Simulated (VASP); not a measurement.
# LiPb (R-3m) in VASP: a series of runs, part 2 of 3

VASP 6.6.1. The steps go on from the part before.

## Step 3: Single point, PBEsol (strain -0.0750 x Voigt [0, 0, 1, 0, 0, 0], atoms carried along)

File INCAR:

```
SYSTEM = LiPb
PREC = Accurate ; ENCUT = 520
EDIFF = 1E-6 ; ISMEAR = 0
SIGMA = 0.15 ; LREAL = .FALSE.
LASPH = .TRUE. ; NELM = 100
ALGO = Normal ; ISIF = 2
LWAVE = .FALSE. ; LCHARG = .FALSE.
GGA = PS ; NBANDS = 16
```

File KPOINTS:

```
regular mesh
0
G
  12 12 12
  0 0 0
```

File POSCAR:

```
LiPb
1.0
    2.4935002839      1.4396230601      1.9079697500
   -2.4935002839      1.4396230601      1.9079697500
    0.0000000000     -2.8792461203      1.9079697500
Li Pb
1 1
Direct
    0.5000000000      0.5000000000      0.5000000000
    0.0000000000      0.0000000000      0.0000000000
```

Potentials or basis: VASP PAW PBE potentials, release 64 (Li_sv, Pb_d).

Launch:

```console
$ cat potpaw_PBE.64/Li_sv/POTCAR potpaw_PBE.64/Pb_d/POTCAR > POTCAR
$ mpirun -np 1 vasp_std > vasp.out
```

OUTCAR:

```text
SYSTEM = LiPb
   PREC = Accurate
   ENCUT = 520
   EDIFF = 1E-6
   ISMEAR = 0
   LREAL = .FALSE.
   LASPH = .TRUE.
   NELM = 100
   ISIF = 2
   GGA = PS

 ion  position               nearest neighbor table
   1  0.500  0.500  0.500-   2 2.86   2 2.86   2 3.03   2 3.03   2 3.03   2 3.03   2 3.03   2 3.03

   2  0.000  0.000  0.000-   1 2.86   1 2.86   1 3.03   1 3.03   1 3.03   1 3.03   1 3.03   1 3.03

  LATTYP: Found a trigonal (rhomboedric) cell.
 ALAT       =     3.4540420941
 COS(alpha) =    -0.0423020399

  Lattice vectors:

 A1 = (   2.4935002839,   1.4396230601,   1.9079697500)
 A2 = (  -2.4935002839,   1.4396230601,   1.9079697500)
 A3 = (   0.0000000000,  -2.8792461203,   1.9079697500)

Analysis of symmetry for initial positions (statically):
=====================================================================
 Subroutine PRICEL returns:
 Original cell was already a primitive cell.

 Routine SETGRP: Setting up the symmetry group for a
 trigonal (rhombohedral) supercell.

 Subroutine GETGRP returns: Found 12 space group operations
 (whereof 12 operations were pure point group operations)
 out of a pool of 12 trial point group operations.

The static configuration has the point symmetry D_3d.

Analysis of symmetry for dynamics (positions and initial velocities):
=====================================================================
 Subroutine PRICEL returns:
 Original cell was already a primitive cell.

 Routine SETGRP: Setting up the symmetry group for a
 trigonal (rhombohedral) supercell.

 Subroutine GETGRP returns: Found 12 space group operations
 (whereof 12 operations were pure point group operations)
 out of a pool of 12 trial point group operations.

The dynamic configuration has the point symmetry D_3d.

 Subroutine INISYM returns: Found 12 space group operations
 (whereof 12 operations are pure point group operations),
 and found     1 'primitive' translations

----------------------------------------------------------------------------------------

                                     Primitive cell

  volume of cell :      41.0942

  direct lattice vectors                    reciprocal lattice vectors
     2.493500284  1.439623060  1.907969750     0.200521333  0.115771045  0.174705775
    -2.493500284  1.439623060  1.907969750    -0.200521333  0.115771045  0.174705775
     0.000000000 -2.879246120  1.907969750     0.000000000 -0.231542091  0.174705775

  length of vectors
     3.454042094  3.454042094  3.454042094     0.290058352  0.290058352  0.290058352

  position of ions in fractional coordinates (direct lattice)
     0.500000000  0.500000000  0.500000000
     0.000000000  0.000000000  0.000000000

  ion indices of the primitive-cell ions
   primitive index   ion index
                 1           1
                 2           2

----------------------------------------------------------------------------------------

 KPOINTS: regular mesh

Automatic generation of k-mesh.
 Grid dimensions read from file:
 generate k-points for:   12   12   12

 Generating k-lattice:

  Cartesian coordinates                     Fractional coordinates (reciprocal lattice)
     0.016710111  0.009647587  0.014558815     0.083333333  0.000000000  0.000000000
    -0.016710111  0.009647587  0.014558815     0.000000000  0.083333333  0.000000000
     0.000000000 -0.019295174  0.014558815    -0.000000000 -0.000000000  0.083333333

  Length of vectors
     0.024171529  0.024171529  0.024171529

  Shift w.r.t. Gamma in fractional coordinates (k-lattice)
     0.000000000  0.000000000  0.000000000

 Subroutine IBZKPT returns following result:
 ===========================================

 Found    189 irreducible k-points:

 Following reciprocal coordinates:
            Coordinates               Weight
  0.000000  0.000000  0.000000      1.000000
  0.083333  0.000000  0.000000      6.000000
  0.166667 -0.000000  0.000000      6.000000
  0.250000 -0.000000  0.000000      6.000000
  0.333333  0.000000 -0.000000      6.000000
  0.416667 -0.000000  0.000000      6.000000
[... 16 lines left out ...]
  0.500000  0.166667  0.000000     12.000000
 -0.416667  0.166667  0.000000     12.000000
 [... further k-points ...]
   k-points           NKPTS =    189   k-points in BZ     NKDIM =    189   number of bands    NBANDS=     16
   number of dos      NEDOS =    301   number of ions     NIONS =      2
   total plane-waves  NPLWV =  21952
   dimension x,y,z NGX =    28 NGY =   28 NGZ =   28
   dimension x,y,z NGXF=    56 NGYF=   56 NGZF=   56
   ions per type =               1   1
   NGX,Y,Z   is equivalent  to a cutoff of  13.48, 13.48, 13.48 a.u.
   NGXF,Y,Z  is equivalent  to a cutoff of  26.95, 26.95, 26.95 a.u.
 SYSTEM =  LiPb
   PREC   = accura    normal or accurate (medium, high low for compatibility)
   ISTART =      0    job   : 0-new  1-cont  2-samecut
   ICHARG =      2    charge: 1-file 2-atom 10-const
   ISPIN  =      1    spin polarized calculation?
   LNONCOLLINEAR =      F non collinear calculations
   LSORBIT =      F    spin-orbit coupling
   LASPH  =      T    aspherical Exc in radial PAW
   ENCUT  =  520.0 eV  38.22 Ry    6.18 a.u.   6.42  6.42  6.42*2*pi/ulx,y,z
   NELM   =    100;   NELMIN=  2; NELMDL= -5     # of ELM steps
   EDIFF  = 0.1E-05   stopping-criterion for ELM
   LREAL  =      F    real-space projection
   EDIFFG = 0.1E-04   stopping-criterion for IOM
   NSW    =      0    number of steps for IOM
   IBRION =     -1    ionic relax: 0-MD 1-quasi-New 2-CG
   NFREE  =      0    steps in history (QN), initial steepest desc. (CG)
   ISIF   =      2    stress and relaxation
   ISYM   =      2    0-nonsym 1-usesym 2-fastsym
   POTIM  = 0.5000    time-step for ionic-motion
   TEBEG  =    0.0;   TEEND  =   0.0 temperature during run
   PSTRESS=    0.0 pullay stress
   NELECT =      17.0000    total number of electrons
   NUPDOWN=      -1.0000    fix difference up-down
   EMIN   =  10.00;   EMAX   =-10.00  energy-range for DOS
   EFERMI =   0.00;   METHOD = LEGACY
   ISMEAR =     0;   SIGMA  =   0.15  broadening in eV -4-tet -1-fermi 0-gaus
   EFERMI_NEDOS =   21; number of points for ismear=-14 and -15
   IALGO  =     38    algorithm
   IMIX   =      4    mixing-type and parameters
     AMIX     =   0.40;   BMIX     =  1.00
     AMIX_MAG =   1.60;   BMIX_MAG =  1.00
  volume/ion in A,a.u.               =      20.55       138.66
  Fermi-wavevector in a.u.,A,eV,Ry     =   1.219825  2.305135 20.245098  1.487973
  Thomas-Fermi vector in A             =   2.355064
   LORBIT       =      0    0 simple, 1 ext, 2 COOP (PROOUT), +10 PAW based schemes
   GGA     = PS    functional components
   LHFCALC =     F    Hartree Fock is set to
   AEXX    =    0.0000 exact exchange contribution
   IVDW    =     0    specifies the selected vdW correction
   LEPSILON=     F    determine dielectric tensor
   LRPA    =     F    only Hartree local field effects (RPA)
 non-spin polarized calculation
 Gauss-broadening in eV      SIGMA  =   0.15
  energy-cutoff  :      520.00
  volume of cell :       41.09
 maximum number of plane-waves:      1132
 NGX is ok and might be reduce to    28
   NGX = 13   NGY = 13   NGZ = 13

 number of electron      16.9999992 magnetization

 Free energy of the ion-electron system (eV)
  ---------------------------------------------------
  ext. energy  EPLUGINS =         0.00000000
  ---------------------------------------------------
  free energy    TOTEN  =        -6.51560794 eV

  energy without entropy =       -6.50570499  energy(sigma->0) =       -6.51065646

 E-fermi :   6.1580     XC(G=0):  -9.8909

 val. band max:        6.1523917086   @ k =   0.5000   0.2500   0.0000
 cond. band min:       6.1599976171   @ k =  -0.3333   0.2500   0.2500
 fundamental gap:      0.0076059085
 Fermi energy:         6.1580342193

 k-point     1 :       0.0000    0.0000    0.0000
  band No.  band energies     occupation
      1     -39.8414      2.00000
      2     -10.7976      2.00000
      3     -10.7976      2.00000
      4     -10.5006      2.00000
      5     -10.4828      2.00000
      6     -10.4828      2.00000
[... 8 lines left out ...]
     15      18.8903      0.00000
     16      20.5836      0.00000
[... 419 lines left out ...]
 k-point    24 :      -0.4167    0.1667    0.0000
  band No.  band energies     occupation
      1     -39.8391      2.00000
      2     -10.7351      2.00000
      3     -10.6148      2.00000
      4     -10.5750      2.00000
      5     -10.5162      2.00000
      6     -10.5032      2.00000
[... 8 lines left out ...]
     15      16.9750      0.00000
     16      19.3672      0.00000

 [... further k-points ...]

------------------------ aborting loop because EDIFF is reached ----------------------------------------

  FORCE on cell =-STRESS in cart. coord.  units (eV):
  Direction    XX          YY          ZZ          XY          YZ          ZX
  --------------------------------------------------------------------------------------
  -------------------------------------------------------------------------------------
  Total        0.3199840      0.3199840      1.1212590      0.0000000     -0.0000000      0.0000000
  in kB       12.4754992     12.4754992     43.7155132      0.0000000     -0.0000000      0.0000000
  external PRESSURE =      22.8888372 kB  Pullay stress =       0.0000000 kB

 VOLUME and BASIS-vectors are now :
 -----------------------------------------------------------------------------
  energy-cutoff  :      520.00
  volume of cell :       41.09
      direct lattice vectors                 reciprocal lattice vectors
     2.493500284  1.439623060  1.907969750     0.200521333  0.115771045  0.174705775
    -2.493500284  1.439623060  1.907969750    -0.200521333  0.115771045  0.174705775
     0.000000000 -2.879246120  1.907969750     0.000000000 -0.231542091  0.174705775

 POSITION                                       TOTAL-FORCE (eV/Angst)
 -----------------------------------------------------------------------------------
      0.00000     -0.00000      2.86195         0.000000     -0.000000     -0.000000
      0.00000      0.00000      0.00000        -0.000000      0.000000      0.000000
 -----------------------------------------------------------------------------------
    total drift:                               -0.000000     -0.000000      0.000000

  FREE ENERGIE OF THE ION-ELECTRON SYSTEM (eV)
  ---------------------------------------------------
  free  energy   TOTEN  =        -6.5156079386 eV

  energy  without entropy=       -6.5057049869  energy(sigma->0) =       -6.51065646
```

OSZICAR:

```text
N       E                     dE             d eps       ncg     rms          rms(c)
DAV:   1     0.131981062635E+03    0.13198E+03   -0.77413E+03  6072   0.117E+03
DAV:   2     0.223714664087E+01   -0.12974E+03   -0.12458E+03  6728   0.311E+02
DAV:   3    -0.639786492760E+01   -0.86350E+01   -0.85342E+01 11232   0.719E+01
DAV:   4    -0.658211715348E+01   -0.18425E+00   -0.18353E+00  7360   0.836E+00
DAV:   5    -0.658856777330E+01   -0.64506E-02   -0.64475E-02  9736   0.156E+00    0.135E+00
DAV:   6    -0.653038588252E+01    0.58182E-01   -0.71358E-02  8072   0.423E+00    0.623E-01
DAV:   7    -0.651680909697E+01    0.13577E-01   -0.25305E-02  8672   0.219E+00    0.167E-01
DAV:   8    -0.651559700809E+01    0.12121E-02   -0.18391E-03  8568   0.558E-01    0.171E-02
DAV:   9    -0.651560969016E+01   -0.12682E-04   -0.18683E-04  8328   0.119E-01    0.161E-02
DAV:  10    -0.651560738703E+01    0.23031E-05   -0.57509E-06  8312   0.254E-02    0.357E-03
DAV:  11    -0.651560793862E+01   -0.55159E-06   -0.13417E-06  6920   0.163E-02
   1 F= -.65156079E+01 E0= -.65106565E+01  d E =-.990295E-02
```

stdout:

```text
POSCAR found type information on POSCAR LiPb
 POSCAR found :  2 types and       2 ions
 scaLAPACK will be used
 -----------------------------------------------------------------------------
|                                                                             |
|                                                                             |
|     You enforced a specific xc type in the INCAR file but a different       |
|     I HOPE YOU KNOW WHAT YOU ARE DOING!                                     |
|                                                                             |
 -----------------------------------------------------------------------------

 LDA part: xc-table for (Slater+PW92), standard interpolation
 POSCAR, INCAR and KPOINTS ok, starting setup
 FFT: planning ... GRIDC
 FFT: planning ... GRID_SOFT
 FFT: planning ... GRID
 WAVECAR not read
 entering main loop
```

Run time: 52 s. Hardware: 1 thread of AMD EPYC 9R45 (Zen 5), shared host; peak memory 0.21 GiB.

What came out:

```yaml
Free_energy: -6.5156 eV
Band_gap_on_the_k_mesh: none (metal or under the smearing width)
```

Levels at points of the mesh, in eV from the Fermi level:
| k point | band 7 | band 8 | band 9 | band 10 | band 11 | band 12 |
| --- | --- | --- | --- | --- | --- | --- |
| (0.00, 0.00, 0.00) | -10.95 | 2.00 | 2.50 | 2.50 | 6.13 | 6.65 |
| (0.50, 0.00, 0.00) | -9.26 | -4.30 | 4.72 | 4.94 | 6.21 | 7.54 |
| (0.50, 0.50, 0.00) | -7.35 | -3.24 | -2.88 | 2.38 | 6.75 | 8.26 |
| (0.50, 0.50, 0.50) | -5.60 | -0.90 | -0.90 | -0.36 | 2.30 | 2.30 |

Caveat: the cutoff is under 1.25 times the usual one of these potentials, so pressure, stress and relaxed cells hold a basis-set (Pulay) error; the PAW data sets were made with another functional, which shifts forces and pressure a little.

## Step 4: Single point, PBEsol (strain -0.0500 x Voigt [0, 0, 1, 0, 0, 0], atoms carried along)

INCAR: that of step 3 with these lines changed.

```diff
@@ -4,3 +4,3 @@
 SIGMA = 0.15 ; LREAL = .FALSE.
-LASPH = .TRUE. ; NELM = 100
+LASPH = .TRUE. ; NELM = 60
 ALGO = Normal ; ISIF = 2
```

File KPOINTS:

```
Automatic mesh
0
G
  12 12 12
  0 0 0
```

File POSCAR:

```
LiPb
1.0
    2.4935002839      1.4396230601      1.9595365000
   -2.4935002839      1.4396230601      1.9595365000
    0.0000000000     -2.8792461203      1.9595365000
Li Pb
1 1
Direct
    0.5000000000      0.5000000000      0.5000000000
    0.0000000000      0.0000000000      0.0000000000
```

Launch:

```console
$ cat potpaw_PBE.64/Li_sv/POTCAR potpaw_PBE.64/Pb_d/POTCAR > POTCAR
$ mpirun -np 1 vasp_std > vasp.out
```

Wall time 54 s (1 thread of AMD EPYC 9R45 (Zen 5), shared host); peak memory 0.22 GiB.

It converged, with:

* Free energy: -6.5390 eV
* Band gap on the k mesh: none (metal or under the smearing width)

Levels at points of the mesh, in eV from the Fermi level:
```csv
k point,band 6,band 7,band 8,band 9,band 10,band 11,band 12,band 13
"(0.00, 0.00, 0.00)",-16.62,-10.81,2.10,2.39,2.39,5.87,6.55,6.55
"(0.50, 0.00, 0.00)",-16.62,-9.18,-4.20,4.68,4.82,6.15,7.45,7.47
"(0.50, 0.50, 0.00)",-16.49,-7.35,-3.07,-2.87,2.32,6.68,8.36,9.00
"(0.50, 0.50, 0.50)",-16.48,-5.66,-0.79,-0.79,-0.48,2.37,2.37,2.73
```

Caveat: the cutoff is under 1.25 times the usual one of these potentials, so pressure, stress and relaxed cells hold a basis-set (Pulay) error; the PAW data sets were made with another functional, which shifts forces and pressure a little. Spin-orbit coupling is left out, which matters for the levels of Pb.

## Step 5: Single point, PBEsol (strain -0.0250 x Voigt [0, 0, 1, 0, 0, 0], atoms carried along)

File INCAR:

```
SYSTEM = LiPb
PREC = Accurate
ENCUT = 520
EDIFF = 1E-6
ISMEAR = 0
SIGMA = 0.15
LREAL = .False.
LASPH = .True.
NELM = 60
ALGO = Fast
ISIF = 2
LWAVE = .False.
LCHARG = .True.
GGA = PS
LELF = .True.
LVHAR = .True.
NBANDS = 16
```

File KPOINTS:

```
Automatic mesh
0
Gamma
  12 12 12
  0 0 0
```

File POSCAR:

```
LiPb
1.0
    2.4935002839      1.4396230601      2.0111032500
   -2.4935002839      1.4396230601      2.0111032500
    0.0000000000     -2.8792461203      2.0111032500
Li Pb
1 1
Direct
    0.5000000000      0.5000000000      0.5000000000
    0.0000000000      0.0000000000      0.0000000000
```

Launch:

```console
$ cat potpaw_PBE.64/Li_sv/POTCAR potpaw_PBE.64/Pb_d/POTCAR > POTCAR
$ mpirun -np 1 vasp_std > vasp.out
```

Wall time 98 s (1 thread of AMD EPYC 9R45 (Zen 5), shared host); peak memory 0.22 GiB.

It converged, with:

| Item | Value |
| --- | --- |
| Free energy | -6.5486 eV |
| Band gap on the k mesh | none (metal or under the smearing width) |

Levels at points of the mesh, in eV from the Fermi level:
```tsv
k point	band 6	band 7	band 8	band 9	band 10	band 11	band 12	band 13
(0.00, 0.00, 0.00)	-16.60	-10.66	2.21	2.30	2.30	5.62	6.48	6.48
(0.50, 0.00, 0.00)	-16.60	-9.09	-4.09	4.63	4.68	6.04	7.35	7.38
(0.50, 0.50, 0.00)	-16.47	-7.34	-2.90	-2.84	2.28	6.56	8.43	8.96
(0.50, 0.50, 0.50)	-16.47	-5.72	-0.68	-0.68	-0.59	2.45	2.45	2.56
```

Caveat: the cutoff is under 1.25 times the usual one of these potentials, so pressure, stress and relaxed cells hold a basis-set (Pulay) error; the PAW data sets were made with another functional, which shifts forces and pressure a little.

## Step 6: Single point, PBEsol (strain +0.0250 x Voigt [0, 0, 1, 0, 0, 0], atoms carried along)

File INCAR:

```
SYSTEM = LiPb
PREC = Accurate
ENCUT = 520
EDIFF = 1E-6
ISMEAR = 0
SIGMA = 0.15
LREAL = .False.
LASPH = .True.
NELM = 100
ALGO = Fast
ISIF = 2
LWAVE = .False.
LCHARG = .False.
GGA = PS
NBANDS = 16
```

KPOINTS is that of step 5.

File POSCAR:

```
LiPb
1.0
    2.4935002839      1.4396230601      2.1142367500
   -2.4935002839      1.4396230601      2.1142367500
    0.0000000000     -2.8792461203      2.1142367500
Li Pb
1 1
Direct
    0.5000000000      0.5000000000      0.5000000000
    0.0000000000      0.0000000000      0.0000000000
```

Potentials or basis: VASP PAW PBE potentials, release 64 (Li_sv, Pb_d).

Launch:

```console
$ cat potpaw_PBE.64/Li_sv/POTCAR potpaw_PBE.64/Pb_d/POTCAR > POTCAR
$ mpirun -np 1 vasp_std > vasp.out
```

Wall time 88 s (1 thread of AMD EPYC 9R45 (Zen 5), shared host); peak memory 0.22 GiB.

The run converged. Its results:

| Item | Value |
| --- | --- |
| Free energy | -6.5348 eV |
| Band gap on the k mesh | none (metal or under the smearing width) |

Levels at points of the mesh, in eV from the Fermi level:
```csv
k point,band 6,band 7,band 8,band 9,band 10,band 11,band 12,band 13
"(0.00, 0.00, 0.00)",-16.57,-10.38,2.15,2.15,2.41,5.20,6.36,6.36
"(0.50, 0.00, 0.00)",-16.57,-8.94,-3.87,4.37,4.52,5.72,7.12,7.33
"(0.50, 0.50, 0.00)",-16.46,-7.34,-2.77,-2.59,2.24,6.13,8.21,8.91
"(0.50, 0.50, 0.50)",-16.45,-5.88,-0.78,-0.48,-0.48,2.33,2.61,2.61
```

Caveat: the cutoff is under 1.25 times the usual one of these potentials, so pressure, stress and relaxed cells hold a basis-set (Pulay) error; the PAW data sets were made with another functional, which shifts forces and pressure a little. The run has no spin-orbit coupling, so splittings on Pb are missing.

(Continued in part 3 of 3.)
